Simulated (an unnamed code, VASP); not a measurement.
# MoSe2 in two plane-wave programs

Aim: how closely do two programs agree when they are given the same cell, functional and k mesh? Of the first pair: The structure shown is the start of the unnamed-code relaxation below; VASP solves that cell, so the two are compared at the walk's first step.

Main program and level: unnamed code; plane waves, with VASP 6.6.1 beside it; RPBE with D3(BJ).

### 1. The starting structure

The cell holds 6 atoms: 4 Se and 2 Mo. Cell: a = 3.288 Å, b = 3.288 Å, c = 25.675 Å, α = 90.0°, β = 90.0°, γ = 120.0°. It derives from MoSe2. Vacuum lies along c.

### 2. The unnamed code: relaxation, RPBE with D3(BJ)

The unnamed code runs on its default PAW (the set named soft_2) files.

The two programs are compared at the cell with which this relaxation starts, whose forces are those of its first step.

input.yaml reads:

```yaml
crystal:
  lattice:
    - [3.288, 0.0, 0.0]
    - [-1.644, 2.847491528, 0.0]
    - [0.0, 0.0, 25.675]
  atoms:
    - { symbol: Se, position: [0.333333333, 0.666666667, 0.688412853] }
    - { symbol: Mo, position: [0.666666667, 0.333333333, 0.625608569] }
    - { symbol: Se, position: [0.333333333, 0.666666667, 0.562804284] }
    - { symbol: Se, position: [0.666666667, 0.333333333, 0.437195716] }
    - { symbol: Mo, position: [0.333333333, 0.666666667, 0.374391431] }
    - { symbol: Se, position: [0.666666667, 0.333333333, 0.311587147] }
kpoints:
  mp_grid: { grid: [12, 12, 1] }
scf:
  occupations: { method: fermi_dirac, width: 0.02 }
  n_extra_bands: 8
hamiltonian:
  xc: rpbe
  pseudopotentials: { kind: paw }
  dispersion: d3bj
output:
  forces: true
  write_potential: true
  volumetric_format: []
relax:
  f_tol: 0.01
  max_steps: 40
  cell: { fix: [c, alpha, beta] }
```

The run is started by

```console
$ dft run input.yaml --threads 4 --pin off --max-ram 8192MiB --backend cpu --events-out ev --progress --plain --runs-dir out
```

Numbers of over 12 decimals in the logs are rounded to 6 here.

Output:

```text
scf.n_extra_bands = 8 over 46 filled bands (N_el = 92.0): the run solves 54 bands
Engine: dft, x86_64-unknown-linux-gnu
Pseudopotentials: kind: paw
Pseudopotential: Se, paw, valence charge 16, recommended cutoff 420 eV (normal), Se.paw
Pseudopotential: Mo, paw, valence charge 14, recommended cutoff 420 eV (normal), Mo.paw
Functional definition: RPBE
  parameter kappa = 0.804
  parameter beta = 0.066725
  exchange = rpbe_x(kappa = kappa, mu = beta*pi^2/3)
  correlation = pbe_c(beta = beta)
Crystal: 6 atoms, lattice volume = 240.384 Å³
Basis set: ecut = 420 eV, 4765 PW (Γ), exchange–correlation on 48×48×360 points (8 copies of the dense FFT grid, shifted against one another)
Bands: 54, of which v1, the nominal top of the filled ones, is band 46 counted from 1 (45 counted from 0)
Symmetry: 12 space group operations
Space group: P-3m1 (ITA 164), of the structure as read, at distance tolerance 6.2e-5 Å
k-points: 19 of 144
Non-local potential: Se, projectors of the file, l = 0: 2, l = 1: 2, l = 2: 3, l = 3: 1
Non-local potential: Mo, projectors of the file, l = 0: 3, l = 1: 2, l = 2: 2, l = 3: 1
PAW form: soft (Blöchl's): semilocal exchange-correlation on the pseudo side does not see the compensation charge
PAW frozen core: Se, regenerated for the run's functional, and the local potential with it (the file was generated under x = pbe(κ = 0.804, μ = 0.219515), c = pbe(β = 0.066725))
PAW frozen core: Mo, regenerated for the run's functional, and the local potential with it (the file was generated under x = pbe(κ = 0.804, μ = 0.219515), c = pbe(β = 0.066725))
PAW one-centre angular grid: Se, 590 points (default); XC on 64 Gauss nodes
PAW one-centre angular grid: Mo, 590 points (default); XC on 64 Gauss nodes
Initial density: superposition of atomic densities (neutral atoms: chi_scale 0, normalization atom), corrected by the library's trained network
Initial wavefunctions: pseudopotential atomic-orbital guess
Functional: x = rpbe, c = pbe(β = 0.066725)
SCF iter   1: F=—  HF=-31843.342414 eV  |F-HF|=—  |Δ(HF+E_count)|=         —  Δρ=4.20e-3  dr2=1.48e-1  ethr=1.77e-3  ⟨swp⟩=10.2  Hψ=4251  notcnv=0
preconditioner: auto → Resta (q_TF=auto, 2.325 Å⁻¹)  ε∞=4.3  [insulator: Δε(μ)=1.021 eV  Ē_g=7.948 eV  σ=0.020 eV  W_gap=1.00  n_scr=48 (ndim 8)  ℏωp=14.4 eV  f_vac=0.503  D(μ)=0.00/eV (n_scr^D=0)  ε∞_Penn≈4.3  vacuum switching on, ρ_ref=4.6e-3 e/Å³]
SCF iter   2: F=—  HF=-31843.343615 eV  |F-HF|=—  |Δ(HF+E_count)|=   1.20e-3  Δρ=2.66e-3  dr2=4.49e-2  ethr=1.61e-4  ⟨swp⟩=2.9  Hψ=1558  notcnv=0  defer=51
SCF iter   3: F=—  HF=-31843.341717 eV  |F-HF|=—  |Δ(HF+E_count)|=   1.90e-3  Δρ=1.62e-3  dr2=2.55e-3  ethr=4.88e-5  ⟨swp⟩=2.1  Hψ=1327  notcnv=0  defer=51
SCF iter   4: F=—  HF=-31843.344890 eV  |F-HF|=—  |Δ(HF+E_count)|=   3.17e-3  Δρ=3.37e-4  dr2=3.49e-4  ethr=2.77e-6  ⟨swp⟩=3.6  Hψ=1869  notcnv=0  defer=51
SCF iter   5: F=—  HF=-31843.344996 eV  |F-HF|=—  |Δ(HF+E_count)|=   1.06e-4  Δρ=1.16e-4  dr2=9.45e-5  ethr=3.79e-7  ⟨swp⟩=2.1  Hψ=1572  notcnv=0  defer=51
SCF iter   6: F=—  HF=-31843.344877 eV  |F-HF|=—  |Δ(HF+E_count)|=   1.19e-4  Δρ=6.60e-5  dr2=1.56e-5  ethr=1.03e-7  ⟨swp⟩=2.0  Hψ=1264  notcnv=0  defer=51
SCF iter   7: F=—  HF=-31843.344893 eV  |F-HF|=—  |Δ(HF+E_count)|=   1.60e-5  Δρ=2.09e-5  dr2=3.18e-6  ethr=1.69e-8  ⟨swp⟩=2.0  Hψ=1317  notcnv=0  defer=51
SCF iter   8: F=-31843.344896 eV  HF=-31843.344896 eV  |F-HF|=1.84e-7  |Δ(HF+E_count)|=   2.92e-6  Δρ=4.51e-6  dr2=7.30e-8  ethr=1.09e-10  ⟨swp⟩=9.2  Hψ=7900  notcnv=0
SCF 1 converged in 8 iterations: F = -31843.344896 eV  dr2 = 7.30e-8
  greatest PAW one-centre occupation: 1.000 electrons in one spin orbital (limit 2), on the Se atom at site 3 (counted from 0), in its partial waves of l = 2
relax step   1: F+E_penalty+E_count = -31843.34489593 eV  Δ(F+E_penalty+E_count) = +0.000e0 eV  max|allowed force component| = 5.221e-1 eV/Å  Δτ_max = 0.0000 Å  P = -4.802 GPa  Ω = 240.384 Å³  fix = [c, alpha, beta]  reactions: c -0.042 GPa  (8 SCF iters, dr2 threshold 1.00e-7 eV, accepted)
[...]
relax step   6: F+E_penalty+E_count = -31844.47478175 eV  Δ(F+E_penalty+E_count) = -4.263e-4 eV  max|allowed force component| = 5.044e-3 eV/Å  Δτ_max = 0.0065 Å  P = -0.017 GPa  Ω = 208.591 Å³  energy of the carried Pulay correction = +2.546e-3 eV  fix = [c, alpha, beta]  reactions: c -0.042 GPa  (6 SCF iters, dr2 threshold 2.44e-7 eV, accepted)
[...]
relax step   7: F+E_penalty+E_count = -31844.47213119 eV  Δ(F+E_penalty+E_count) = +2.651e-3 eV  max|allowed force component| = 4.732e-3 eV/Å  Δτ_max = 0.0000 Å  P = -0.016 GPa  Ω = 208.591 Å³  fix = [c, alpha, beta]  reactions: c -0.037 GPa  stress off target by 4.84e-3 GPa on what of the cell is left free  SCF on the basis re-selected at this cell (its energy is not comparable with the rows above)  (8 SCF iters)
basis re-selected at this cell: Δ(F+E_penalty+E_count) = +2.651e-3 eV, ΔP = +0.002 GPa vs the last step (what re-selecting the basis moved, of the pressure what is left beyond the Pulay correction that the steps carried, after the strain that the cell walked since its last selection, with what the two solves' SCF thresholds leave and, on support functions, any second-order correction that the steps lacked; it is no m [...]
SCF converged after 8 iterations
Free energy (F): -31844.472131 eV
Harris-Foulkes:  -31844.472131 eV  (|F-HF|=9.09e-11)
Internal energy: -31844.472131 eV  (E = F + TS)
E sigma→0 (E₀):  -31844.472131 eV
Entropy (-TS):   -0.000000 eV (-0.000 meV/atom)
Fermi energy:    5.809537 eV
--- Per-component energies (eV) ---
  E_band       = -2293.205891
  E_kinetic    = 1380.828502
  E_local      = -134612.024736  (includes V_loc(G=0)·N_el)
  E_nonlocal   = -2103.879080
  E_hartree    = 66654.691252
  E_xc         = -795.469745
  E_vxc        = -865.110551  (∫ρ·V_xc dr)
  E_paw        = -14083.413133  (= ΣΔE_a)
  E_vpaw       = 597.600597  (= ΣTr[D̂ρ^β])
  E_aug_tail   = -0.002227  (compensation charges beyond the density's cutoff)
  E_ewald      = 51732.125018
  E_disp       = -16.047420  (pairwise vdW)
  E_core_change = -1.280561  (= ΣΔE_core)
  E_smearing   = -0.000000  (= −TS)
  E_closure    = -0.000000  (closes the sum)
  Σ components = -31844.472131   (vs F -31844.472131, Δ=0.00e0)
--- Forces (eV/Å), atoms counted from 1 ---
  atom   1  Se     0.00000000    -0.00000000    -0.00473180
  atom   2  Mo    -0.00000000     0.00000000     0.00099135
  atom   3  Se     0.00000000    -0.00000000     0.00298908
  atom   4  Se    -0.00000000     0.00000000    -0.00298908
  atom   5  Mo     0.00000000    -0.00000000    -0.00099135
  atom   6  Se    -0.00000000     0.00000000     0.00473180
  max |Σ_I F_I| component: 4.05e-18 eV/Å
--- Stress (GPa, compression-positive) ---
       -0.004842       0.000000       0.000000
        0.000000      -0.004842       0.000000
        0.000000       0.000000      -0.037333
  P = ⅓ Tr σ = -0.0157 GPa (-0.157 kbar)
--- Band table (eV; the first three rows and the last of 19) ---
  k-point 0: bands = [... 42 lower, 4.2752, 4.3670, 4.3670, 5.5996, 8.3061, 8.3061, 8.6587, 8.6587, ... 4 higher]
  k-point 1: bands = [... 42 lower, 4.1601, 4.1685, 4.3009, 5.4001, 8.0662, 8.1763, 8.2541, 8.2695, ... 4 higher]
  k-point 2: bands = [... 42 lower, 3.7135, 3.8782, 3.9592, 4.6324, 7.2273, 7.4655, 7.7651, 7.8605, ... 4 higher]
  k-point 18: bands = [... 42 lower, 2.6395, 2.6395, 4.7149, 5.0885, 6.5907, 7.2700, 7.2700, 7.7305, ... 4 higher]
--- Relaxed structure (6 steps of the walk, 5 accepted, 1 SCFs on fresh bases) ---
  F+E_penalty+E_count = -31844.47213119 eV   max|allowed force component| = 4.732e-3 eV/Å   (the final SCF, on the basis selected at the relaxed cell)
  cell:  # Å, volume = 208.5905 Å³
    - [3.062857, 0, 0]
    - [-1.531429, 2.652512, 0]
    - [0, 0, 25.675]
  atoms:
    - { symbol: Se, position: [0.333333, 0.666667, 0.680757] }
    - { symbol: Mo, position: [0.666667, 0.333333, 0.614236] }
    - { symbol: Se, position: [0.333333, 0.666667, 0.547494] }
    - { symbol: Se, position: [0.666667, 0.333333, 0.452506] }
    - { symbol: Mo, position: [0.333333, 0.666667, 0.385764] }
    - { symbol: Se, position: [0.666667, 0.333333, 0.319243] }
```

Elapsed: 58 s, on 4 threads of Intel Xeon at 2.50GHz (Skylake/Cascade Lake), shared host; peak memory 0.78 GiB.

Reading the cycles: dr2 is the Hartree energy of the density residual (eV), the measure of convergence; HF is the Harris–Foulkes estimate of the energy, which meets the free energy F at convergence.

### 3. VASP: single point, RPBE with D3(BJ), start cell, pair 1

The same cell, functional, mesh and smearing now go to VASP, with its own data sets.

Lines of VASP's logs that name or quote its potential files are left out.

INCAR reads:

```
SYSTEM = MoSe2
PREC = Accurate
ENCUT = 400
EDIFF = 1E-06
NELM = 120
ISMEAR = -1
SIGMA = 0.02
LREAL = .FALSE.
ALGO = Normal
GGA = RP
IVDW = 12
NBANDS = 32
LASPH = .TRUE.
LORBIT = 11
LWAVE = .FALSE.
LCHARG = .FALSE.
ISIF = 2
GGA_COMPAT = .FALSE.
EFERMI = MIDGAP
KPAR = 2
```

POSCAR reads:

```
MoSe2
1.0
    3.2880000000      0.0000000000      0.0000000000
   -1.6440000000      2.8474920000      0.0000000000
    0.0000000000      0.0000000000     25.6750000000
Se Mo
4 2
Direct
    0.3333333333      0.6666666667      0.6884128530
    0.3333333333      0.6666666667      0.5628042843
    0.6666666667      0.3333333333      0.4371957157
    0.6666666667      0.3333333333      0.3115871470
    0.6666666667      0.3333333333      0.6256085686
    0.3333333333      0.6666666667      0.3743914314
```

KPOINTS reads:

```
Automatic mesh
0
Gamma
12 12 1
0 0 0
```

The projector-augmented-wave data sets are Se and Mo_sv (PBE family, release 64).

The run is started by

```console
$ mpirun -np 2 vasp_std
```

Output:

```text
[banner, memory and clock lines left out]
running    2 mpi-ranks, on    1 nodes
 distrk:  each k-point on    1 cores,    2 groups
 distr:  one band on    1 cores,    1 groups

 POSCAR found type information on POSCAR SeMo
 POSCAR found :  2 types and       6 ions
|                                                                             |
|               ----> ADVICE to this user running VASP <----                  |
|                                                                             |
|     You enforced a specific xc type in the INCAR file but a different       |
|     [... a line on the potential file left out ...]
|     I HOPE YOU KNOW WHAT YOU ARE DOING!                                     |
|                                                                             |

 LDA part: xc-table for (Slater+PW92), standard interpolation
 POSCAR, INCAR and KPOINTS ok, starting setup
 FFT: planning ... GRIDC
 FFT: planning ... GRID_SOFT
 FFT: planning ... GRID
 WAVECAR not read
 entering main loop
       N       E                     dE             d eps       ncg     rms          rms(c)
DAV:   1     0.367288756553E+03    0.36729E+03   -0.24735E+04  1568   0.112E+03
DAV:   2    -0.140894261138E+02   -0.38138E+03   -0.37233E+03  1544   0.295E+02
DAV:   3    -0.382386630876E+02   -0.24149E+02   -0.23870E+02  1536   0.668E+01
DAV:   4    -0.388672127550E+02   -0.62855E+00   -0.62464E+00  1544   0.107E+01
DAV:   5    -0.388850747054E+02   -0.17862E-01   -0.17842E-01  1568   0.158E+00    0.267E+01
DAV:   6    -0.377212080114E+02    0.11639E+01   -0.11807E+01  1320   0.188E+01    0.804E+00
DAV:   7    -0.375092146779E+02    0.21199E+00   -0.73396E+00  1352   0.133E+01    0.711E+00
DAV:   8    -0.371522121764E+02    0.35700E+00   -0.13714E+00  1520   0.648E+00    0.157E+00
DAV:   9    -0.371573920915E+02   -0.51799E-02   -0.11679E-01  1576   0.166E+00    0.100E+00
DAV:  10    -0.371516447857E+02    0.57473E-02   -0.23961E-02  1552   0.947E-01    0.139E-01
DAV:  11    -0.371509199808E+02    0.72480E-03   -0.13556E-03  1544   0.182E-01    0.498E-02
DAV:  12    -0.371503812967E+02    0.53868E-03   -0.35083E-04  1488   0.838E-02    0.269E-02
DAV:  13    -0.371500783856E+02    0.30291E-03   -0.36536E-04  1520   0.802E-02    0.224E-02
DAV:  14    -0.371501320928E+02   -0.53707E-04   -0.40716E-05  1384   0.309E-02    0.736E-03
DAV:  15    -0.371502159085E+02   -0.83816E-04   -0.59229E-05  1408   0.265E-02    0.147E-02
DAV:  16    -0.371502606356E+02   -0.44727E-04   -0.14774E-05  1304   0.143E-02    0.506E-03
DAV:  17    -0.371502961926E+02   -0.35557E-04   -0.78929E-06  1304   0.800E-03    0.293E-03
DAV:  18    -0.371503174058E+02   -0.21213E-04   -0.28284E-06  1016   0.509E-03    0.177E-03
DAV:  19    -0.371503414721E+02   -0.24066E-04   -0.13106E-06   968   0.273E-03    0.996E-04
DAV:  20    -0.371503575749E+02   -0.16103E-04   -0.97014E-07   984   0.175E-03    0.589E-04
DAV:  21    -0.371503656328E+02   -0.80578E-05   -0.65470E-07   960   0.170E-03    0.530E-04
DAV:  22    -0.371503671498E+02   -0.15171E-05   -0.70108E-08   872   0.777E-04    0.252E-04
DAV:  23    -0.371503677371E+02   -0.58726E-06   -0.44042E-08   800   0.441E-04
   1 F= -.50269280E+02 E0= -.50269280E+02  d E =-.110196E-12
```

Hardware: 2 MPI ranks of Intel Xeon Platinum 8488C (Sapphire Rapids), shared host.

(Part 1 of 2 ends here.)

[Lines on the potential files, build, host, timing and source positions are cut from VASP's logs without a mark.]

[Logs are printed without paths, hosts, clocks, repeated set-up lines and the standing remarks that a program may print on its own settings, such as how far it seeks lower states.]

[Hosts, paths, dates, database ids (printed as entryN), source tags and the programs' standing remarks are cut or masked in the printed files.]

[VASP runs that did not converge can be left out without a line of their own.]
